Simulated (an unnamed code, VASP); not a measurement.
**Cross-check of ZnCr2Se4 between VASP and the unnamed code**

Wanted: the spread between two codes on one cell, functional and k mesh.

Program: the unnamed code. Level of theory: plane waves, with VASP 6.6.1 beside it; single point at PBE, DFT+U. Results are calculated unless marked as measured.

In doubt: warnings of the run leave room for a lower electronic state, so energies may not be the lowest and differences between runs may mislead.

## 1. The starting structure

It takes space group Fd-3m (No. 227, cubic). Conventional cell: a = 10.440 Å, b = 10.440 Å, c = 10.440 Å, α = 90.00°, β = 90.00°, γ = 90.00°. Nearest to Zn lie 4 Se at 2.44 Å. Cr has 6 Se at 2.51 Å nearest. Se has 1 Zn at 2.44 Å and 3 Cr at 2.51 Å nearest. Farther neighbours and most contacts between anions are not listed.

As a file:

```
Zn Cr Se
1.0
     0.00000    5.22000    5.22000
     5.22000    0.00000    5.22000
     5.22000    5.22000    0.00000
Zn Cr Se
2 4 8
Direct
  0.00000 0.00000 0.00000
  0.25000 0.25000 0.25000
  0.62500 0.62500 0.62500
  0.12500 0.62500 0.62500
  0.62500 0.62500 0.12500
  0.62500 0.12500 0.62500
  0.38490 0.38490 0.38490
  0.40470 0.86510 0.86510
  0.38490 0.38490 0.84530
  0.86510 0.40470 0.86510
  0.84530 0.38490 0.38490
  0.86510 0.86510 0.86510
  0.38490 0.84530 0.38490
  0.86510 0.86510 0.40470
```

## 2. VASP: single point, PBE, DFT+U

With cell and atoms fixed, the geometry can't cause a difference; cores, projectors, grids and the points listed under the comparison can.

Lines of VASP's logs that name or quote its potential files are left out.

File INCAR:

```
SYSTEM = ZnCr2Se4
PREC = Normal
ENCUT = 350
EDIFF = 1E-06
NELM = 150
ISMEAR = -1
SIGMA = 0.05
LREAL = .FALSE.
ALGO = Normal
GGA = PE
NBANDS = 77
ISPIN = 2
MAGMOM = 0 0 3 3 -3 -3 0 0 0 0 0 0 0 0
LDAU = .TRUE.
LDAUTYPE = 2
LDAUL = -1 2 -1
LDAUU = 0 3.5 0
LDAUJ = 0 0 0
LDAUPRINT = 1
LASPH = .TRUE.
LMAXMIX = 4
LORBIT = 11
LWAVE = .FALSE.
LCHARG = .TRUE.
KPAR = 4
AMIX = 0.2
BMIX = 1E-04
AMIX_MAG = 0.8
BMIX_MAG = 1E-04
```

File POSCAR:

```
ZnCr2Se4
1.0
    0.0000000000      5.2200000000      5.2200000000
    5.2200000000      0.0000000000      5.2200000000
    5.2200000000      5.2200000000      0.0000000000
Zn Cr Se
2 4 8
Direct
    0.0000000000      0.0000000000      0.0000000000
    0.2500000000      0.2500000000      0.2500000000
    0.6250000000      0.6250000000      0.6250000000
    0.1250000000      0.6250000000      0.6250000000
    0.6250000000      0.6250000000      0.1250000000
    0.6250000000      0.1250000000      0.6250000000
    0.3849000000      0.3849000000      0.3849000000
    0.4047000000      0.8651000000      0.8651000000
    0.3849000000      0.3849000000      0.8453000000
    0.8651000000      0.4047000000      0.8651000000
    0.8453000000      0.3849000000      0.3849000000
    0.8651000000      0.8651000000      0.8651000000
    0.3849000000      0.8453000000      0.3849000000
    0.8651000000      0.8651000000      0.4047000000
```

File KPOINTS:

```
Automatic mesh
0
Gamma
6 6 6
0 0 0
```

Potentials, in the order of the species: Zn, Cr_pv and Se (PBE family, release 64).

On the command line:

```console
$ mpirun -np 4 vasp_std
```

Numbers of over 12 decimals in the logs are rounded to 6 here.

Output:

```text
[banner, memory and clock lines left out]
running    4 mpi-ranks, on    1 nodes
 distrk:  each k-point on    1 cores,    4 groups
 distr:  one band on    1 cores,    1 groups

 POSCAR found type information on POSCAR ZnCrSe
 POSCAR found :  3 types and      14 ions
 LDA part: xc-table for (Slater+PW92), standard interpolation
 POSCAR, INCAR and KPOINTS ok, starting setup
 FFT: planning ... GRIDC
 FFT: planning ... GRID_SOFT
 FFT: planning ... GRID
 WAVECAR not read
 entering main loop
       N       E                     dE             d eps       ncg     rms          rms(c)
DAV:   1     0.106425932110E+04    0.10643E+04   -0.47540E+04 10208   0.123E+03
DAV:   2     0.723131495368E+02   -0.99195E+03   -0.94968E+03  9264   0.376E+02
DAV:   3    -0.614502423766E+02   -0.13376E+03   -0.12750E+03 11184   0.135E+02
DAV:   4    -0.688768465936E+02   -0.74266E+01   -0.73543E+01 11024   0.304E+01
DAV:   5    -0.690174027295E+02   -0.14056E+00   -0.14026E+00 11752   0.431E+00    0.255E+01
DAV:   6    -0.672188866389E+02    0.17985E+01   -0.29642E+01 12158   0.318E+01    0.149E+01
DAV:   7    -0.675591215746E+02   -0.34023E+00   -0.39772E+00 12875   0.142E+01    0.113E+01
DAV:   8    -0.676557733820E+02   -0.96652E-01   -0.17529E+00 12417   0.725E+00    0.729E+00
DAV:   9    -0.677722154939E+02   -0.11644E+00   -0.73979E-01 10743   0.620E+00    0.255E+00
DAV:  10    -0.677898751742E+02   -0.17660E-01   -0.25468E-02 10568   0.114E+00    0.114E+00
DAV:  11    -0.677915416802E+02   -0.16665E-02   -0.18745E-02 11712   0.133E+00    0.405E-01
DAV:  12    -0.677919282646E+02   -0.38658E-03   -0.92629E-03 10904   0.441E-01    0.216E-01
DAV:  13    -0.677920586021E+02   -0.13034E-03   -0.15276E-03 12763   0.276E-01    0.136E-01
DAV:  14    -0.677922026417E+02   -0.14404E-03   -0.35392E-04 10936   0.118E-01    0.814E-02
DAV:  15    -0.677922919812E+02   -0.89340E-04   -0.14182E-04 12696   0.571E-02    0.250E-02
DAV:  16    -0.677922998330E+02   -0.78518E-05   -0.28700E-05 10859   0.297E-02    0.874E-03
DAV:  17    -0.677923001244E+02   -0.29132E-06   -0.19527E-06  8294   0.695E-03
   1 F= -.67792300E+02 E0= -.67792280E+02  d E =-.401517E-04  mag=     0.0000
```

Hardware: 4 MPI ranks of Intel Xeon Platinum 8375C at 2.90GHz (Ice Lake), shared host.

OUTCAR, selected parts (step 2):

```text
ion  position               nearest neighbor table
   1  0.000  0.000  0.000-   8 2.44  10 2.44  14 2.44  12 2.44
   2  0.250  0.250  0.250-   9 2.44  11 2.44  13 2.44   7 2.44
   3  0.625  0.625  0.625-   8 2.51   9 2.51  10 2.51  11 2.51  13 2.51  14 2.51
   4  0.125  0.625  0.625-   7 2.51  12 2.51  10 2.51   9 2.51  13 2.51  14 2.51
   5  0.625  0.625  0.125-   7 2.51  12 2.51  10 2.51  11 2.51   8 2.51  13 2.51
   6  0.625  0.125  0.625-   7 2.51  12 2.51   9 2.51  11 2.51   8 2.51  14 2.51
   7  0.385  0.385  0.385-   2 2.44   4 2.51   5 2.51   6 2.51
   8  0.405  0.865  0.865-   1 2.44   3 2.51   5 2.51   6 2.51
   9  0.385  0.385  0.845-   2 2.44   3 2.51   4 2.51   6 2.51
  10  0.865  0.405  0.865-   1 2.44   3 2.51   4 2.51   5 2.51
  11  0.845  0.385  0.385-   2 2.44   3 2.51   5 2.51   6 2.51
  12  0.865  0.865  0.865-   1 2.44   4 2.51   5 2.51   6 2.51
  13  0.385  0.845  0.385-   2 2.44   3 2.51   4 2.51   5 2.51
  14  0.865  0.865  0.405-   1 2.44   3 2.51   4 2.51   6 2.51

  LATTYP: Found a face centered cubic cell.
 ALAT       =    10.4400000000

 Subroutine GETGRP returns: Found 48 space group operations
 (whereof 24 operations were pure point group operations)

The static configuration has the point symmetry T_d .
 The point group associated with its full space group is O_h .

 Found     30 irreducible k-points:

   k-points           NKPTS =     30   k-points in BZ     NKDIM =     30   number of bands    NBANDS=     77

   dimension x,y,z NGX =    36 NGY =   36 NGZ =   36
   dimension x,y,z NGXF=    72 NGYF=   72 NGZF=   72

   ENCUT  =  350.0 eV  25.72 Ry    5.07 a.u.  11.26 11.26 11.26*2*pi/ulx,y,z

   NELECT =     120.0000    total number of electrons

 k-points in reciprocal lattice and weights: Automatic mesh
   0.00000000  0.00000000  0.00000000       0.005
   0.16666667  0.00000000  0.00000000       0.037
   0.33333333  0.00000000  0.00000000       0.037
   0.50000000  0.00000000  0.00000000       0.019
   0.16666667  0.16666667  0.00000000       0.019
   0.00000000  0.16666667  0.16666667       0.009
   0.33333333  0.16666667  0.00000000       0.074
   0.00000000  0.33333333  0.16666667       0.037
   0.50000000  0.16666667  0.00000000       0.074
[...]
0.16666667 -0.33333333  0.50000000       0.019
   0.50000000  0.16666667 -0.33333333       0.019

atom =   3  type =  2  l = 2

 onsite density matrix

spin component  1

  0.9121 -0.0032 -0.0081 -0.0036 -0.0027
 -0.0032  0.9096  0.0062 -0.0032 -0.0107
 -0.0081  0.0062  0.4118  0.0064 -0.0094
 -0.0036 -0.0032  0.0064  0.9121  0.0057
 -0.0027 -0.0107 -0.0094  0.0057  0.4226

spin component  2

  0.0271 -0.0005  0.0022 -0.0002 -0.0004
 -0.0005  0.0309 -0.0007 -0.0005  0.0013
  0.0022 -0.0007  0.2088 -0.0007  0.0049
 -0.0002 -0.0005 -0.0007  0.0271 -0.0021
 -0.0004  0.0013  0.0049 -0.0021  0.2031

 occupancies and eigenvectors

  o =  0.0268  v =  0.0000  0.0000  0.0000  0.0000  0.0000  0.6968  0.1701 -0.0052  0.6968  0.0089      0.0000  0.0000  0.0000  0.0000  0.0000  0.0000  0.0000  0.0000  0.0000  0.0000
  o =  0.0273  v =  0.0000  0.0000  0.0000  0.0000  0.0000  0.7070  0.0000 -0.0112 -0.7070 -0.0064      0.0000  0.0000  0.0000  0.0000  0.0000  0.0000  0.0000  0.0000  0.0000  0.0000
  o =  0.0310  v =  0.0000  0.0000  0.0000  0.0000  0.0000  0.1202 -0.9854 -0.0054  0.1202  0.0093      0.0000  0.0000  0.0000  0.0000  0.0000  0.0000  0.0000  0.0000  0.0000  0.0000
  o =  0.2002  v =  0.0000  0.0000  0.0000  0.0000  0.0000 -0.0085  0.0088 -0.4999 -0.0085  0.8659      0.0000  0.0000  0.0000  0.0000  0.0000  0.0000  0.0000  0.0000  0.0000  0.0000
  o =  0.2117  v =  0.0000  0.0000  0.0000  0.0000  0.0000  0.0091 -0.0000  0.8660 -0.0091  0.5000      0.0000  0.0000  0.0000  0.0000  0.0000  0.0000  0.0000  0.0000  0.0000  0.0000
  o =  0.4061  v =  0.0165  0.0000  0.8658 -0.0165  0.4999  0.0000  0.0000  0.0000  0.0000  0.0000      0.0000  0.0000  0.0000  0.0000  0.0000  0.0000  0.0000  0.0000  0.0000  0.0000
[...]
o =  0.9160  v =  0.0000  0.0000  0.0000  0.0000  0.0000  0.7069  0.0000  0.0202  0.7069  0.0116      0.0000  0.0000  0.0000  0.0000  0.0000  0.0000  0.0000  0.0000  0.0000  0.0000

 average (electrostatic) potential at core
       1 -35.0049       2 -35.0049       3 -72.2135       4 -72.2135       5 -72.2135
       6 -72.2135       7 -53.6303       8 -53.6303       9 -53.6303      10 -53.6303
      11 -53.6303      12 -53.6303      13 -53.6303      14 -53.6303

 E-fermi :   4.6377

 spin component 1
 k-point     1 :       0.0000    0.0000    0.0000
  band No.  band energies     occupation
    ...
     56       2.7312      1.00000
     57       2.8591      1.00000
     58       4.2657      0.99941
     59       4.2659      0.99941
     60       4.2685      0.99938
     61       5.6304      0.00000
     62       5.9975      0.00000
     63       6.1453      0.00000
     64       6.1501      0.00000
     65       6.4214      0.00000
    ...

 k-point     2 :       0.1667    0.0000    0.0000
  band No.  band energies     occupation
    ...
     56       2.7272      1.00000
     57       2.7978      1.00000
     58       3.6583      1.00000
     59       4.2060      0.99982
     60       4.2171      0.99978
     61       5.8331      0.00000
     62       5.9010      0.00000
     63       6.1036      0.00000
     64       6.1254      0.00000
     65       6.2698      0.00000
    ...

 k-point     3 :       0.3333    0.0000    0.0000
  band No.  band energies     occupation
    ...
     56       2.8650      1.00000
     57       2.9387      1.00000
     58       2.9391      1.00000
     59       3.9870      1.00000
     60       4.0167      1.00000
     61       5.7321      0.00000
     62       5.7609      0.00000
     63       6.0173      0.00000
     64       6.0204      0.00000
     65       6.4629      0.00000
    ...

 k-point     4 :       0.5000    0.0000    0.0000
  band No.  band energies     occupation
    ...
     56       2.9858      1.00000
     57       3.0312      1.00000
     58       3.1984      1.00000
     59       3.7979      1.00000
     60       3.7981      1.00000
     61       5.6687      0.00000
     62       5.7216      0.00000
     63       5.9208      0.00000
     64       5.9749      0.00000
     65       6.5791      0.00000
    ...

 k-point     5 :       0.1667    0.1667    0.0000
  band No.  band energies     occupation
    ...
     56       2.7336      1.00000
     57       2.7650      1.00000
     58       3.6617      1.00000
     59       4.0900      0.99998
     60       4.0906      0.99998
     61       5.6956      0.00000
     62       5.8159      0.00000
     63       5.9973      0.00000
     64       6.2565      0.00000
     65       6.4316      0.00000
    ...

 k-point     6 :       0.0000    0.1667    0.1667
  band No.  band energies     occupation
    ...
     56       2.6833      1.00000
     57       2.8241      1.00000
     58       3.6454      1.00000
     59       4.0746      0.99999
     60       4.1195      0.99997
     61       5.5315      0.00000
     62       6.0409      0.00000
     63       6.0612      0.00000
     64       6.1418      0.00000
     65       6.2125      0.00000
    ...

  Total       11.2219082     10.8386827     10.8386827      0.0000000      0.0000000      0.0000000
  in kB       63.2027229     61.0443651     61.0443651      0.0000000      0.0000000      0.0000000
  external PRESSURE =      61.7638177 kB  Pullay stress =       0.0000000 kB

  energy-cutoff  :      350.00
  volume of cell :      284.47
      direct lattice vectors                 reciprocal lattice vectors
     0.000000000  5.220000000  5.220000000    -0.095785441  0.095785441  0.095785441
     5.220000000  0.000000000  5.220000000     0.095785441 -0.095785441  0.095785441
     5.220000000  5.220000000  0.000000000     0.095785441  0.095785441 -0.095785441

 POSITION                                       TOTAL-FORCE (eV/Angst)
 -----------------------------------------------------------------------------------
      0.00000      0.00000      0.00000        -0.000000     -0.000000     -0.000000
      2.61000      2.61000      2.61000        -0.000000     -0.000000     -0.000000
      6.52500      6.52500      6.52500        -0.000000     -0.000000     -0.000000
      6.52500      3.91500      3.91500        -0.000000     -0.000000     -0.000000
      3.91500      3.91500      6.52500        -0.000000     -0.000000     -0.000000
      3.91500      6.52500      3.91500        -0.000000     -0.000000     -0.000000
      4.01836      4.01836      4.01836        -0.313660     -0.288534     -0.288534
      9.03164      6.62836      6.62836         0.313660     -0.288534     -0.288534
      6.42164      6.42164      4.01836         0.313660      0.288534     -0.288534
      6.62836      9.03164      6.62836        -0.313660      0.288534     -0.288534
      4.01836      6.42164      6.42164        -0.313660      0.288534      0.288534
      9.03164      9.03164      9.03164         0.313660      0.288534      0.288534
      6.42164      4.01836      6.42164         0.313660     -0.288534      0.288534
      6.62836      6.62836      9.03164        -0.313660     -0.288534      0.288534
 -----------------------------------------------------------------------------------
    total drift:                                0.000000      0.000000      0.000000

  FREE ENERGIE OF THE ION-ELECTRON SYSTEM (eV)
  ---------------------------------------------------
  free  energy   TOTEN  =       -67.7923001244 eV

  energy  without entropy=      -67.7922599727  energy(sigma->0) =      -67.79228005

 total charge
# of ion       s       p       d       tot
------------------------------------------
    1        0.538   0.451   9.777  10.766
    2        0.538   0.451   9.777  10.766
    3        0.286   6.276   4.041  10.602
    4        0.286   6.276   4.041  10.602
    5        0.286   6.276   4.041  10.602
    6        0.286   6.276   4.041  10.602
    7        1.442   2.453   0.036   3.930
    8        1.442   2.453   0.036   3.930
    9        1.442   2.453   0.036   3.930
   10        1.442   2.453   0.036   3.930
   11        1.442   2.453   0.036   3.930
   12        1.442   2.453   0.036   3.930
   13        1.442   2.453   0.036   3.930
   14        1.442   2.453   0.036   3.930
--------------------------------------------------
tot         13.752  45.632  36.002  95.386

 magnetization (x)
# of ion       s       p       d       tot
------------------------------------------
    1        0.000   0.000   0.000   0.000
    2        0.000   0.000   0.000   0.000
    3        0.029   0.032   3.063   3.123
    4        0.029   0.032   3.063   3.123
    5       -0.029  -0.032  -3.063  -3.123
    6       -0.029  -0.032  -3.063  -3.123
    7        0.003   0.040  -0.003   0.041
    8        0.003   0.040  -0.003   0.041
    9       -0.003  -0.040   0.003  -0.041
   10       -0.003  -0.040   0.003  -0.041
   11        0.003   0.040  -0.003   0.041
   12        0.003   0.040  -0.003   0.041
   13       -0.003  -0.040   0.003  -0.041
   14       -0.003  -0.040   0.003  -0.041
--------------------------------------------------
tot          0.000   0.000   0.000   0.000

[... 5 further parts left out ...]
```

The run ends at a pressure of 6.18 GPa, with forces up to 0.51 eV/Å.

[end of part 1 of 2]

[Lines on the potential files, build, host, timing and source positions are cut from VASP's logs without a mark.]

[Logs are printed without paths, hosts, clocks, repeated set-up lines and the standing remarks that a program may print on its own settings, such as how far it seeks lower states.]

[Hosts, paths, dates, database ids (printed as entryN), source tags and the programs' standing remarks are cut or masked in the printed files.]
